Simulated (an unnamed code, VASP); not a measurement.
# HgSe: VASP beside the unnamed code

Aim: how closely do two programs agree when they are given the same cell, functional and k mesh? The cell is a member of a volume series, scaled by 0.97 from a relaxed one, so a pressure remains.

Calculated with the unnamed code; plane waves, with VASP 6.6.1 beside it; single point at PBEsol.

## 1. The starting structure

The structure is cubic, space group F-43m (No. 216). The conventional cell has a = 6.083 Å, b = 6.083 Å, c = 6.083 Å, α = 90.00°, β = 90.00°, γ = 90.00°. Nearest to Hg lie 4 Se at 2.63 Å. Nearest to Se lie 4 Hg at 2.63 Å. Farther neighbours and most contacts between anions are not listed.

## 2. The unnamed code: single point, PBEsol, volume scaled by 0.97

The unnamed code runs on its default PAW (the set named soft_2) files.

With cell and atoms fixed, the geometry can't cause a difference; cores, projectors, grids and the points listed under the comparison can.

Input file input.yaml:

```yaml
crystal:
  lattice:
    - [0.0, 3.04131246, 3.04131246]
    - [3.04131246, 0.0, 3.04131246]
    - [3.04131246, 3.04131246, 0.0]
  atoms:
    - { symbol: Hg, position: [0.0, 0.0, 0.0] }
    - { symbol: Se, position: [0.75, 0.75, 0.75] }
hamiltonian:
  xc: pbesol
  pseudopotentials: { kind: paw }
kpoints:
  mp_grid: { grid: [10, 10, 10] }
scf:
  occupations: { method: gaussian, width: 0.05 }
  n_extra_bands: 4
output:
  forces: true
  stress: true
  eigenvalues: true
  write_density: true
  write_potential: true
  elf: true
  volumetric_format: npy
```

The run is started by

```
$ dft run input.yaml --threads 2 --pin off --max-ram 4608MiB --backend cpu --events-out ev --progress --plain --runs-dir out
```

Numbers of over 12 decimals in the logs are rounded to 6 here.

The program printed:

```text
scf.n_extra_bands = 4 over 18 filled bands (N_el = 36.0): the run solves 22 bands
Engine: dft, aarch64-unknown-linux-gnu
Pseudopotentials: kind: paw
Pseudopotential: Hg, paw, valence charge 20, recommended cutoff 420 eV (normal), Hg.paw
Pseudopotential: Se, paw, valence charge 16, recommended cutoff 420 eV (normal), Se.paw
Functional definition: PBEsol
  exchange = pbesol_x
  correlation = pbesol_c
Crystal: 2 atoms, lattice volume = 56.262 Å³
Basis set: ecut = 420 eV, 1067 PW (Γ), exchange–correlation on 60×60×60 points (8 copies of the dense FFT grid, shifted against one another)
Bands: 22, of which v1, the nominal top of the filled ones, is band 18 counted from 1 (17 counted from 0)
Symmetry: 24 space group operations
Space group: F-43m (ITA 216), of the structure as read, at distance tolerance 3.8e-5 Å
k-points: 47 of 1000 (time reversal used)
Non-local potential: Hg, projectors of the file, l = 0: 3, l = 1: 2, l = 2: 2, l = 3: 1
Non-local potential: Se, projectors of the file, l = 0: 2, l = 1: 2, l = 2: 3, l = 3: 1
PAW form: soft (Blöchl's): semilocal exchange-correlation on the pseudo side does not see the compensation charge
PAW frozen core: Hg, regenerated for the run's functional, and the local potential with it (the file was generated under x = pbe(κ = 0.804, μ = 0.219515), c = pbe(β = 0.066725))
PAW frozen core: Se, regenerated for the run's functional, and the local potential with it (the file was generated under x = pbe(κ = 0.804, μ = 0.219515), c = pbe(β = 0.066725))
PAW one-centre angular grid: Hg, 590 points (default); XC on 64 Gauss nodes
PAW one-centre angular grid: Se, 590 points (default); XC on 64 Gauss nodes
Initial density: superposition of atomic densities (neutral atoms: chi_scale 0, normalization atom), corrected by the library's trained network
Initial wavefunctions: pseudopotential atomic-orbital guess
Functional: x = pbesol(κ = 0.804, μ = 0.123457), c = pbesol(β = 0.046)
SCF iter   1: F=—  HF=-19092.626214 eV  |F-HF|=—  |Δ(HF+E_count)|=         —  Δρ=3.41e-3  dr2=1.03e-2  ethr=1.77e-3  ⟨swp⟩=6.0  Hψ=4441  notcnv=0
preconditioner: auto → none  [insulator: Δε(μ)=0.418 eV  Ē_g=11.217 eV  σ=0.050 eV  W_gap=0.67  n_scr=14 (ndim 8)  ℏωp=21.0 eV  f_vac=0.195  D(μ)=0.06/eV (n_scr^D=0)  ε∞_Penn≈4.5]
SCF iter   2: F=—  HF=-19092.624075 eV  |F-HF|=—  |Δ(HF+E_count)|=   2.14e-3  Δρ=1.04e-3  dr2=3.86e-4  ethr=2.87e-5  ⟨swp⟩=2.0  Hψ=2021  notcnv=0
SCF iter   3: F=—  HF=-19092.624147 eV  |F-HF|=—  |Δ(HF+E_count)|=   7.12e-5  Δρ=5.17e-4  dr2=1.04e-4  ethr=1.07e-6  ⟨swp⟩=2.0  Hψ=1693  notcnv=0
SCF iter   4: F=—  HF=-19092.624204 eV  |F-HF|=—  |Δ(HF+E_count)|=   5.73e-5  Δρ=1.81e-4  dr2=1.84e-5  ethr=2.89e-7  ⟨swp⟩=2.0  Hψ=1452  notcnv=0
SCF iter   5: F=—  HF=-19092.624203 eV  |F-HF|=—  |Δ(HF+E_count)|=   4.81e-7  Δρ=2.97e-5  dr2=4.05e-7  ethr=5.11e-8  ⟨swp⟩=2.0  Hψ=1411  notcnv=0
SCF iter   6: F=-19092.624204 eV  HF=-19092.624204 eV  |F-HF|=4.70e-8  |Δ(HF+E_count)|=   4.54e-7  Δρ=8.93e-6  dr2=2.09e-8  ethr=2.78e-10  ⟨swp⟩=9.3  Hψ=7091  notcnv=0
SCF 1 converged in 6 iterations: F = -19092.624204 eV  dr2 = 2.09e-8
  greatest PAW one-centre occupation: 1.000 electrons in one spin orbital (limit 2), on the Hg atom at site 0 (counted from 0), in its partial waves of l = 0
SCF converged after 6 iterations
Free energy (F): -19092.624204 eV
Harris-Foulkes:  -19092.624204 eV  (|F-HF|=4.70e-8)
Internal energy: -19092.624126 eV  (E = F + TS)
E sigma→0 (E₀):  -19092.624165 eV
Entropy (-TS):   -0.000078 eV (-0.039 meV/atom)
Fermi energy:    8.734142 eV
--- Per-component energies (eV) ---
  E_band       = -876.641335
  E_kinetic    = 721.832723
  E_local      = -5786.298196  (includes V_loc(G=0)·N_el)
  E_nonlocal   = -515.636440
  E_hartree    = 2643.919224
  E_xc         = -321.710896
  E_vxc        = -359.062519  (∫ρ·V_xc dr)
  E_paw        = -11668.472919  (= ΣΔE_a)
  E_vpaw       = -225.317626  (= ΣTr[D̂ρ^β])
  E_aug_tail   = 0.000307  (compensation charges beyond the density's cutoff)
  E_ewald      = -4167.595029
  E_core_change = 1.337102  (= ΣΔE_core)
  E_smearing   = -0.000078  (= −TS)
  E_closure    = 0.000000  (closes the sum)
  Σ components = -19092.624204   (vs F -19092.624204, Δ=0.00e0)
--- Forces (eV/Å), atoms counted from 1 ---
  atom   1  Hg    -0.00000000    -0.00000000    -0.00000000
  atom   2  Se     0.00000000    -0.00000000     0.00000000
  max |Σ_I F_I| component: 2.78e-17 eV/Å
--- Stress (GPa, compression-positive) ---
        1.356484       0.000000      -0.000000
       -0.000000       1.356484       0.000000
       -0.000000       0.000000       1.356484
  P = ⅓ Tr σ = 1.3565 GPa (13.565 kbar)
--- Band table (eV; the first three rows and the last of 47) ---
  k-point 0: bands = [... 14 lower, 2.3014, 7.6891, 8.7188, 8.7188, 8.7188, 14.1481, 14.1481, 14.1481]
  k-point 1: bands = [... 14 lower, 2.2995, 7.0684, 8.6130, 8.6130, 9.1518, 13.8587, 14.2938, 14.2938]
  k-point 2: bands = [... 14 lower, 2.2996, 6.0034, 8.3522, 8.3522, 9.6101, 13.7666, 14.6117, 14.6117]
  k-point 46: bands = [... 14 lower, 2.8960, 3.4098, 5.9825, 6.2842, 12.2165, 13.2763, 15.2706, 16.1444]
```

Elapsed: 3.1 s, on 2 threads of Arm Neoverse V2, shared host; peak memory 0.38 GiB.

The run ends at a pressure of 1.36 GPa.

## 3. VASP: single point, PBEsol, volume scaled by 0.97

The same cell, functional, mesh and smearing now go to VASP, with its own data sets and cutoff.

Lines of VASP's logs that name or quote its potential files are left out.

The input asks for a relaxation, which ended at its first step since no free force or stress exceeded the threshold; so it serves as a single point.

Input file INCAR:

```
SYSTEM = HgSe
PREC = Accurate
ENCUT = 500
EDIFF = 1E-07
NELM = 100
ISMEAR = 0
SIGMA = 0.05
LREAL = .FALSE.
ALGO = Normal
GGA = PS
NBANDS = 15
LORBIT = 11
LWAVE = .FALSE.
LCHARG = .FALSE.
KPAR = 4
IBRION = 2
NSW = 50
ISIF = 4
EDIFFG = -0.002
```

Input file POSCAR:

```
HgSe
1.0
    0.0000000000      3.0413124556      3.0413124556
    3.0413124556      0.0000000000      3.0413124556
    3.0413124556      3.0413124556      0.0000000000
Hg Se
1 1
Direct
    0.0000000000      0.0000000000      0.0000000000
    0.7500000000      0.7500000000      0.7500000000
```

Input file KPOINTS:

```
Automatic mesh
0
Gamma
10 10 10
0 0 0
```

PAW data sets: Hg and Se (PBE family, release 64).

The run is started by

```
$ mpirun -np 4 vasp_std
```

The program printed:

```text
[banner, memory and clock lines left out]
running    4 mpi-ranks, on    1 nodes
 distrk:  each k-point on    1 cores,    4 groups
 distr:  one band on    1 cores,    1 groups

 POSCAR found type information on POSCAR HgSe
 POSCAR found :  2 types and       2 ions
|                                                                             |
|               ----> ADVICE to this user running VASP <----                  |
|                                                                             |
|     You enforced a specific xc type in the INCAR file but a different       |
|     [... a line on the potential file left out ...]
|     I HOPE YOU KNOW WHAT YOU ARE DOING!                                     |
|                                                                             |

 LDA part: xc-table for (Slater+PW92), standard interpolation
 POSCAR, INCAR and KPOINTS ok, starting setup
 FFT: planning ... GRIDC
 FFT: planning ... GRID_SOFT
 FFT: planning ... GRID
 WAVECAR not read
 entering main loop
       N       E                     dE             d eps       ncg     rms          rms(c)
DAV:   1     0.108474517302E+03    0.10847E+03   -0.83390E+03  1418   0.104E+03
DAV:   2    -0.105790110585E+01   -0.10953E+03   -0.10318E+03  1620   0.249E+02
DAV:   3    -0.509872062008E+01   -0.40408E+01   -0.40306E+01  1697   0.494E+01
DAV:   4    -0.511525415716E+01   -0.16534E-01   -0.16533E-01  1725   0.326E+00
DAV:   5    -0.511534344972E+01   -0.89293E-04   -0.89292E-04  1753   0.213E-01    0.790E+00
DAV:   6    -0.481612274393E+01    0.29922E+00   -0.53101E-01  1905   0.110E+01    0.616E+00
DAV:   7    -0.480269582123E+01    0.13427E-01   -0.12222E-01  1522   0.267E+00    0.274E+00
DAV:   8    -0.480032139795E+01    0.23744E-02   -0.16034E-02  1592   0.164E+00    0.197E-01
DAV:   9    -0.480004176888E+01    0.27963E-03   -0.16215E-03  1809   0.611E-01    0.650E-02
DAV:  10    -0.480003569217E+01    0.60767E-05   -0.13232E-04  1648   0.133E-01    0.298E-02
DAV:  11    -0.480004487854E+01   -0.91864E-05   -0.58747E-05  1641   0.978E-02    0.319E-02
DAV:  12    -0.480004085124E+01    0.40273E-05   -0.14565E-05  1662   0.567E-02    0.772E-03
DAV:  13    -0.480004088965E+01   -0.38417E-07   -0.79434E-07  1585   0.607E-03
   1 F= -.48000409E+01 E0= -.48000018E+01  d E =-.480004E+01
 curvature:   0.00 expect dE= 0.000E+00 dE for cont linesearch  0.000E+00
 trial: gam= 0.00000 g(F)=  0.234E-46 g(S)=  0.791E-33 ort = 0.000E+00 (trialstep = 0.100E+01)
 search vector abs. value=  0.100E-09
 reached required accuracy - stopping structural energy minimisation
```

From OUTCAR (step 3):

```text
ion  position               nearest neighbor table
   1  0.000  0.000  0.000-   2 2.63   2 2.63   2 2.63   2 2.63
   2  0.750  0.750  0.750-   1 2.63   1 2.63   1 2.63   1 2.63

  LATTYP: Found a face centered cubic cell.
 ALAT       =     6.0826249112

 Subroutine GETGRP returns: Found 24 space group operations
 (whereof 24 operations were pure point group operations)

The static configuration has the point symmetry T_d .

 Found     47 irreducible k-points:

   k-points           NKPTS =     47   k-points in BZ     NKDIM =     47   number of bands    NBANDS=     15

   dimension x,y,z NGX =    32 NGY =   32 NGZ =   32
   dimension x,y,z NGXF=    64 NGYF=   64 NGZF=   64

   ENCUT  =  500.0 eV  36.75 Ry    6.06 a.u.   7.84  7.84  7.84*2*pi/ulx,y,z

   NELECT =      18.0000    total number of electrons

 k-points in reciprocal lattice and weights: Automatic mesh
   0.00000000  0.00000000  0.00000000       0.001
   0.10000000  0.00000000  0.00000000       0.008
   0.20000000  0.00000000  0.00000000       0.008
   0.30000000  0.00000000  0.00000000       0.008
   0.40000000  0.00000000  0.00000000       0.008
   0.50000000  0.00000000  0.00000000       0.004
   0.10000000  0.10000000  0.00000000       0.006
   0.20000000  0.10000000  0.00000000       0.024
   0.30000000  0.10000000  0.00000000       0.024
[...]
-0.30000000  0.40000000  0.20000000       0.024
  -0.30000000  0.50000000  0.20000000       0.012

 average (electrostatic) potential at core
       1 -41.2074       2 -56.4824

 E-fermi :   1.6257

 k-point     1 :       0.0000    0.0000    0.0000
  band No.  band energies     occupation
    ...
      6      -4.8127      2.00000
      7       0.5751      2.00000
      8       1.6103      1.33643
      9       1.6103      1.33643
     10       1.6103      1.33643
     11       7.0266      0.00000
     12       7.0266      0.00000
     13       7.0266      0.00000
     14       9.9219      0.00000
     15      12.8855      0.00000

 k-point     2 :       0.1000    0.0000    0.0000
  band No.  band energies     occupation
    ...
      5      -4.8147      2.00000
      6      -4.8147      2.00000
      7      -0.0481      2.00000
      8       1.5040      1.99942
      9       1.5040      1.99942
     10       2.0445      0.00000
     11       6.7443      0.00000
     12       7.1732      0.00000
     13       7.1732      0.00000
     14      10.6618      0.00000
    ...

 k-point     3 :       0.2000    0.0000    0.0000
  band No.  band energies     occupation
    ...
      5      -4.8145      2.00000
      6      -4.8145      2.00000
      7      -1.1160      2.00000
      8       1.2422      2.00000
      9       1.2422      2.00000
     10       2.5007      0.00000
     11       6.6654      0.00000
     12       7.4920      0.00000
     13       7.4920      0.00000
     14      11.1920      0.00000
    ...

  Total        0.5915526      0.5915526      0.5915526      0.0000000      0.0000000      0.0000000
  in kB       16.8457683     16.8457683     16.8457683      0.0000000      0.0000000      0.0000000
  external PRESSURE =      16.8457683 kB  Pullay stress =       0.0000000 kB

  energy-cutoff  :      500.00
  volume of cell :       56.26
      direct lattice vectors                 reciprocal lattice vectors
     0.000000000  3.041312456  3.041312456    -0.164402707  0.164402707  0.164402707
     3.041312456  0.000000000  3.041312456     0.164402707 -0.164402707  0.164402707
     3.041312456  3.041312456  0.000000000     0.164402707  0.164402707 -0.164402707

 POSITION                                       TOTAL-FORCE (eV/Angst)
 -----------------------------------------------------------------------------------
      0.00000      0.00000      0.00000        -0.000000     -0.000000     -0.000000
      4.56197      4.56197      4.56197         0.000000      0.000000      0.000000
 -----------------------------------------------------------------------------------
    total drift:                                0.000000      0.000000      0.000000

  FREE ENERGIE OF THE ION-ELECTRON SYSTEM (eV)
  ---------------------------------------------------
  free  energy   TOTEN  =        -4.8000408897 eV

  energy  without entropy=       -4.7999626857  energy(sigma->0) =       -4.80000179

 reached required accuracy - stopping structural energy minimisation

 total charge
# of ion       s       p       d       tot
------------------------------------------
    1        0.715   0.418   9.382  10.514
    2        1.464   2.295   0.037   3.796
--------------------------------------------------
tot          2.179   2.713   9.418  14.310

[... 3 further parts left out ...]
```

CONTCAR:

```
HgSe
   1.00000000000000
     0.0000000000000000    3.0413124556000000    3.0413124556000000
     3.0413124556000000    0.0000000000000000    3.0413124556000000
     3.0413124556000000    3.0413124556000000    0.0000000000000000
  Hg              Se
     1     1
Direct
     0.0000000000000000    0.0000000000000000    0.0000000000000000
     0.7500000000000000    0.7500000000000000    0.7500000000000000
```

The run keeps the 24 symmetry operations of its start, so it cannot find a distortion of lower symmetry.

## 4. Differences

Known differences besides the potentials themselves: the data sets hold 36 valence electrons in the unnamed code (default PAW (the set named soft_2) files) and 18 in VASP; the cutoff is 420 eV in the unnamed code and 500 eV in VASP; the unnamed code makes its cores anew for this functional, VASP keeps those of its PBE data sets; VASP leaves aspherical gradient terms in its spheres out (LASPH is not set), the unnamed code keeps them. Total energies have different zeros and are not compared.

The two programs side by side:

```
      quantity  unnamed  VASP  difference
pressure (GPa)    1.36  1.68       -0.33
```

## 5. Other set-ups

Further runs change the set-up of one program: the unnamed code's method, potentials or start, or VASP's data sets, cutoff or form of LDA. The table gives the unnamed code less VASP for each quantity, since a change that brings one quantity closer may part another.

```
                              run  pressure (GPa)
                         as above           -0.33
The unnamed code's all-electron LAPW method           -0.32
```

The further unnamed-code run took 20 s on 2 threads of Arm Neoverse V2, shared host.

## 6. What came out

```
difference in pressure (single point, PBEsol, volume scaled by 0.97) : -0.33 GPa
```

The difference in pressure is -0.33 GPa (single point, PBEsol, volume scaled by 0.97), within the 1 GPa picked in this series as the mark of a large difference. For single point, PBEsol, volume scaled by 0.97, no further run moves any of the tabulated differences by more than a quarter of its size. How closely two codes agree says nothing of how well the functional describes the real material.

[Lines on the potential files, build, host, timing and source positions are cut from VASP's logs without a mark.]

[Logs are printed without paths, hosts, clocks, repeated set-up lines and the standing remarks that a program may print on its own settings, such as how far it seeks lower states.]

[Hosts, paths, dates, database ids (printed as entryN), source tags and the programs' standing remarks are cut or masked in the printed files.]
